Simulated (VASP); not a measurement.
# NaWO3 (Pm-3m) in VASP: a series of runs

NaWO3 is run at these levels: PBEsol; tasks: single point.

All numbers are computed with VASP 6.6.1; they aren't measurements. Logs are shortened: lines on timing, memory, paths and dates and some standing lists are left out, and cuts for length are marked.

**1. The cell of the first run**

Symmetry: Pm-3m, No. 221, cubic system. The conventional cell has a = 3.796 Å, b = 3.796 Å, c = 3.796 Å, α = 90.00°, β = 90.00°, γ = 90.00°. Within 3.5 Å of Na (site symmetry m-3m) lie 12 O at 2.68 Å and 8 W at 3.29 Å. W (site symmetry m-3m) has 6 O at 1.90 Å within 2.5 Å. Within 2.5 Å of O (site symmetry 4/mmm) lie 2 W at 1.90 Å.

**2. Single point, PBEsol (10.94 Å³/atom)**

The input, INCAR:

```
SYSTEM = NaWO3
ALGO = Normal
EDIFF = 1E-6
ENCUT = 970
GGA = PS
GGA_COMPAT = .False.
ISIF = 2
ISMEAR = 0
LASPH = .True.
LCHARG = .False.
LREAL = .False.
LWAVE = .False.
NBANDS = 28
NELM = 120
PREC = Accurate
SIGMA = 0.1
```

The input, KPOINTS:

```
k-points
0
Gamma
  10 10 10
  0 0 0
```

The input, POSCAR:

```
NaWO3
1.0
    3.7962553396      0.0000000000      0.0000000000
    0.0000000000      3.7962553396      0.0000000000
    0.0000000000      0.0000000000      3.7962553396
Na W O
1 1 3
Direct
    0.0000000000      0.0000000000      0.0000000000
    0.5000000000      0.5000000000      0.5000000000
    0.5000000000      0.5000000000      0.0000000000
    0.0000000000      0.5000000000      0.5000000000
    0.5000000000      0.0000000000      0.5000000000
```

Potentials or basis: VASP PAW PBE potentials, release 64 (Na_sv, W_sv, O).

Command:

```bash
$ cat potpaw_PBE.64/Na_sv/POTCAR potpaw_PBE.64/W_sv/POTCAR potpaw_PBE.64/O/POTCAR > POTCAR
$ mpirun -np 1 vasp_std > vasp.out
```

OUTCAR:

```text
SYSTEM = NaWO3
   EDIFF = 1E-6
   ENCUT = 970
   GGA = PS
   ISIF = 2
   ISMEAR = 0
   LASPH = .True.
   LREAL = .False.
   NELM = 120
   PREC = Accurate

 ion  position               nearest neighbor table
   1  0.000  0.000  0.000-
   2  0.500  0.500  0.500-   3 1.90   4 1.90   5 1.90   3 1.90   5 1.90   4 1.90
   3  0.500  0.500  0.000-   2 1.90   2 1.90
   4  0.000  0.500  0.500-   2 1.90   2 1.90
   5  0.500  0.000  0.500-   2 1.90   2 1.90

  LATTYP: Found a simple cubic cell.
 ALAT       =     3.7962553396

  Lattice vectors:

 A1 = (   3.7962553396,   0.0000000000,   0.0000000000)
 A2 = (   0.0000000000,   3.7962553396,   0.0000000000)
 A3 = (   0.0000000000,   0.0000000000,   3.7962553396)

Analysis of symmetry for initial positions (statically):
=====================================================================
 Subroutine PRICEL returns:
 Original cell was already a primitive cell.

 Routine SETGRP: Setting up the symmetry group for a
 simple cubic supercell.

 Subroutine GETGRP returns: Found 48 space group operations
 (whereof 48 operations were pure point group operations)
 out of a pool of 48 trial point group operations.

The static configuration has the point symmetry O_h .

Analysis of symmetry for dynamics (positions and initial velocities):
=====================================================================
 Subroutine PRICEL returns:
 Original cell was already a primitive cell.

 Routine SETGRP: Setting up the symmetry group for a
 simple cubic supercell.

 Subroutine GETGRP returns: Found 48 space group operations
 (whereof 48 operations were pure point group operations)
 out of a pool of 48 trial point group operations.

The dynamic configuration has the point symmetry O_h .

 Subroutine INISYM returns: Found 48 space group operations
 (whereof 48 operations are pure point group operations),
 and found     1 'primitive' translations

----------------------------------------------------------------------------------------

                                     Primitive cell

  volume of cell :      54.7099

  direct lattice vectors                    reciprocal lattice vectors
     3.796255340  0.000000000  0.000000000     0.263417476  0.000000000  0.000000000
     0.000000000  3.796255340  0.000000000     0.000000000  0.263417476  0.000000000
     0.000000000  0.000000000  3.796255340     0.000000000  0.000000000  0.263417476

  length of vectors
     3.796255340  3.796255340  3.796255340     0.263417476  0.263417476  0.263417476

  position of ions in fractional coordinates (direct lattice)
     0.000000000  0.000000000  0.000000000
     0.500000000  0.500000000  0.500000000
     0.500000000  0.500000000  0.000000000
     0.000000000  0.500000000  0.500000000
     0.500000000  0.000000000  0.500000000

  ion indices of the primitive-cell ions
   primitive index   ion index
                 1           1
                 2           2
                 3           3
                 4           4
                 5           5

----------------------------------------------------------------------------------------

 KPOINTS: k-points

Automatic generation of k-mesh.
 Grid dimensions read from file:
 generate k-points for:   10   10   10

 Generating k-lattice:

  Cartesian coordinates                     Fractional coordinates (reciprocal lattice)
     0.026341748  0.000000000  0.000000000     0.100000000  0.000000000  0.000000000
     0.000000000  0.026341748  0.000000000     0.000000000  0.100000000  0.000000000
     0.000000000  0.000000000  0.026341748     0.000000000  0.000000000  0.100000000

  Length of vectors
     0.026341748  0.026341748  0.026341748

  Shift w.r.t. Gamma in fractional coordinates (k-lattice)
     0.000000000  0.000000000  0.000000000

 Subroutine IBZKPT returns following result:
 ===========================================

 Found     56 irreducible k-points:

 Following reciprocal coordinates:
            Coordinates               Weight
  0.000000  0.000000  0.000000      1.000000
  0.100000  0.000000  0.000000      6.000000
  0.200000  0.000000  0.000000      6.000000
  0.300000  0.000000  0.000000      6.000000
  0.400000  0.000000  0.000000      6.000000
  0.500000  0.000000  0.000000      3.000000
[... 16 lines left out ...]
  0.200000  0.100000  0.100000     24.000000
  0.300000  0.100000  0.100000     24.000000
 [... further k-points ...]
   k-points           NKPTS =     56   k-points in BZ     NKDIM =     56   number of bands    NBANDS=     28
   number of dos      NEDOS =    301   number of ions     NIONS =      5
   total plane-waves  NPLWV =  64000
   dimension x,y,z NGX =    40 NGY =   40 NGZ =   40
   dimension x,y,z NGXF=    80 NGYF=   80 NGZF=   80
   ions per type =               1   1   3
   NGX,Y,Z   is equivalent  to a cutoff of  17.52, 17.52, 17.52 a.u.
   NGXF,Y,Z  is equivalent  to a cutoff of  35.03, 35.03, 35.03 a.u.
 SYSTEM =  NaWO3
   PREC   = accura    normal or accurate (medium, high low for compatibility)
   ISTART =      0    job   : 0-new  1-cont  2-samecut
   ICHARG =      2    charge: 1-file 2-atom 10-const
   ISPIN  =      1    spin polarized calculation?
   LNONCOLLINEAR =      F non collinear calculations
   LSORBIT =      F    spin-orbit coupling
   LASPH  =      T    aspherical Exc in radial PAW
   ENCUT  =  970.0 eV  71.29 Ry    8.44 a.u.   9.64  9.64  9.64*2*pi/ulx,y,z
   NELM   =    120;   NELMIN=  2; NELMDL= -5     # of ELM steps
   EDIFF  = 0.1E-05   stopping-criterion for ELM
   LREAL  =      F    real-space projection
   EDIFFG = 0.1E-04   stopping-criterion for IOM
   NSW    =      0    number of steps for IOM
   IBRION =     -1    ionic relax: 0-MD 1-quasi-New 2-CG
   NFREE  =      0    steps in history (QN), initial steepest desc. (CG)
   ISIF   =      2    stress and relaxation
   ISYM   =      2    0-nonsym 1-usesym 2-fastsym
   POTIM  = 0.5000    time-step for ionic-motion
   TEBEG  =    0.0;   TEEND  =   0.0 temperature during run
   PSTRESS=    0.0 pullay stress
   NELECT =      41.0000    total number of electrons
   NUPDOWN=      -1.0000    fix difference up-down
   EMIN   =  10.00;   EMAX   =-10.00  energy-range for DOS
   EFERMI =   0.00;   METHOD = LEGACY
   ISMEAR =     0;   SIGMA  =   0.10  broadening in eV -4-tet -1-fermi 0-gaus
   EFERMI_NEDOS =   21; number of points for ismear=-14 and -15
   IALGO  =     38    algorithm
   IMIX   =      4    mixing-type and parameters
     AMIX     =   0.40;   BMIX     =  1.00
     AMIX_MAG =   1.60;   BMIX_MAG =  1.00
  volume/ion in A,a.u.               =      10.94        73.84
  Fermi-wavevector in a.u.,A,eV,Ry     =   1.487010  2.810042 30.085205  2.211200
  Thomas-Fermi vector in A             =   2.600225
   LORBIT       =      0    0 simple, 1 ext, 2 COOP (PROOUT), +10 PAW based schemes
   GGA     = PS    functional components
   LHFCALC =     F    Hartree Fock is set to
   AEXX    =    0.0000 exact exchange contribution
   IVDW    =     0    specifies the selected vdW correction
   LEPSILON=     F    determine dielectric tensor
   LRPA    =     F    only Hartree local field effects (RPA)
 non-spin polarized calculation
 Gauss-broadening in eV      SIGMA  =   0.10
  energy-cutoff  :      970.00
  volume of cell :       54.71
 maximum number of plane-waves:      3840
 NGX is ok and might be reduce to    40
   NGX = 19   NGY = 19   NGZ = 19

 number of electron      41.0000014 magnetization

 Free energy of the ion-electron system (eV)
  ---------------------------------------------------
  ext. energy  EPLUGINS =         0.00000000
  ---------------------------------------------------
  free energy    TOTEN  =       -41.44381341 eV

  energy without entropy =      -41.43239228  energy(sigma->0) =      -41.43810285

 E-fermi :   6.8610     XC(G=0): -11.3221

 val. band max:        6.8356764557   @ k =   0.2000   0.1000   0.0000
 cond. band min:       6.8641654026   @ k =   0.3000   0.2000   0.1000
 fundamental gap:      0.0284889469
 Fermi energy:         6.8609874559

 k-point     1 :       0.0000    0.0000    0.0000
  band No.  band energies     occupation
      1     -69.1229      2.00000
      2     -45.6229      2.00000
      3     -33.5020      2.00000
      4     -33.5020      2.00000
      5     -33.5020      2.00000
      6     -17.7110      2.00000
[... 20 lines left out ...]
     27      15.3081      0.00000
     28      15.3081      0.00000

 k-point     2 :       0.1000    0.0000    0.0000
  band No.  band energies     occupation
      1     -69.1228      2.00000
      2     -45.6229      2.00000
      3     -33.5114      2.00000
      4     -33.5016      2.00000
      5     -33.5016      2.00000
      6     -17.7166      2.00000
[... 20 lines left out ...]
     27      15.2149      0.00000
     28      15.4840      0.00000

 k-point     3 :       0.2000    0.0000    0.0000
  band No.  band energies     occupation
      1     -69.1226      2.00000
      2     -45.6228      2.00000
      3     -33.5359      2.00000
      4     -33.5005      2.00000
      5     -33.5005      2.00000
      6     -17.7305      2.00000
[... 20 lines left out ...]
     27      14.9109      0.00000
     28      15.9660      0.00000

 k-point     4 :       0.3000    0.0000    0.0000
  band No.  band energies     occupation
      1     -69.1224      2.00000
      2     -45.6226      2.00000
      3     -33.5658      2.00000
      4     -33.4991      2.00000
      5     -33.4991      2.00000
      6     -17.7472      2.00000
[... 20 lines left out ...]
     27      14.4765      0.00000
     28      16.6182      0.00000

 k-point     5 :       0.4000    0.0000    0.0000
  band No.  band energies     occupation
      1     -69.1222      2.00000
      2     -45.6224      2.00000
      3     -33.5898      2.00000
      4     -33.4980      2.00000
      5     -33.4980      2.00000
      6     -17.7607      2.00000
[... 20 lines left out ...]
     27      14.4036      0.00000
     28      17.2120      0.00000

 k-point     6 :       0.5000    0.0000    0.0000
  band No.  band energies     occupation
      1     -69.1221      2.00000
      2     -45.6224      2.00000
      3     -33.5990      2.00000
      4     -33.4975      2.00000
      5     -33.4975      2.00000
      6     -17.7659      2.00000
[... 463 lines left out ...]
      5     -33.4930      2.00000
      6     -17.7371      2.00000
[... 20 lines left out ...]
     27      14.6452      0.00000
     28      16.3821      0.00000

 k-point    22 :       0.1000    0.1000    0.1000
  band No.  band energies     occupation
      1     -69.1227      2.00000
      2     -45.6228      2.00000
      3     -33.5107      2.00000
      4     -33.5105      2.00000
      5     -33.5105      2.00000
      6     -17.7195      2.00000
[... 20 lines left out ...]
     27      15.4290      0.00000
     28      15.4290      0.00000

 k-point    23 :       0.2000    0.1000    0.1000
  band No.  band energies     occupation
      1     -69.1225      2.00000
      2     -45.6227      2.00000
      3     -33.5350      2.00000
      4     -33.5095      2.00000
      5     -33.5094      2.00000
      6     -17.7294      2.00000
[... 20 lines left out ...]
     27      15.1377      0.00000
     28      15.8702      0.00000

 k-point    24 :       0.3000    0.1000    0.1000
  band No.  band energies     occupation
      1     -69.1222      2.00000
      2     -45.6225      2.00000
      3     -33.5649      2.00000
      4     -33.5081      2.00000
      5     -33.5079      2.00000
      6     -17.7440      2.00000
[... 20 lines left out ...]
     27      14.7015      0.00000
     28      16.4644      0.00000

 [... further k-points ...]

------------------------ aborting loop because EDIFF is reached ----------------------------------------

  FORCE on cell =-STRESS in cart. coord.  units (eV):
  Direction    XX          YY          ZZ          XY          YZ          ZX
  --------------------------------------------------------------------------------------
  -------------------------------------------------------------------------------------
  Total        6.0517934      6.0517934      6.0517934      0.0000000     -0.0000000      0.0000000
  in kB      177.2264053    177.2264053    177.2264053      0.0000000     -0.0000000      0.0000000
  external PRESSURE =     177.2264053 kB  Pullay stress =       0.0000000 kB

 VOLUME and BASIS-vectors are now :
 -----------------------------------------------------------------------------
  energy-cutoff  :      970.00
  volume of cell :       54.71
      direct lattice vectors                 reciprocal lattice vectors
     3.796255340  0.000000000  0.000000000     0.263417476  0.000000000  0.000000000
     0.000000000  3.796255340  0.000000000     0.000000000  0.263417476  0.000000000
     0.000000000  0.000000000  3.796255340     0.000000000  0.000000000  0.263417476

 POSITION                                       TOTAL-FORCE (eV/Angst)
 -----------------------------------------------------------------------------------
      0.00000      0.00000      0.00000         0.000000      0.000000      0.000000
      1.89813      1.89813      1.89813         0.000000      0.000000      0.000000
      1.89813      1.89813      0.00000         0.000000      0.000000      0.000000
      0.00000      1.89813      1.89813         0.000000      0.000000      0.000000
      1.89813      0.00000      1.89813         0.000000      0.000000      0.000000
 -----------------------------------------------------------------------------------
    total drift:                                0.000000     -0.000000     -0.000000

  FREE ENERGIE OF THE ION-ELECTRON SYSTEM (eV)
  ---------------------------------------------------
  free  energy   TOTEN  =       -41.4438134113 eV

  energy  without entropy=      -41.4323922829  energy(sigma->0) =      -41.43810285
```

Wall time 2.9 min (1 thread of Intel Xeon Platinum 8259CL at 2.50GHz (Skylake/Cascade Lake), shared host); peak memory 0.38 GiB.

Results:

```
Free energy            : -41.4438 eV
Pressure               : 17.7 GPa
Band gap on the k mesh : zero (an odd number of electrons rules out a gap without spin polarisation)
```

Caveat: the cell stands under pressure; the PAW data sets were made with another functional, which shifts forces and pressure a little; spin-orbit coupling is left out, which moves the levels of the heavy elements; an odd number of electrons without spin polarisation forces a metal; a magnetic or distorted state may lie lower.

(Part 1 of 3 ends here.)

The gap in the log of VASP goes by the Fermi energy; the results here count the filled bands.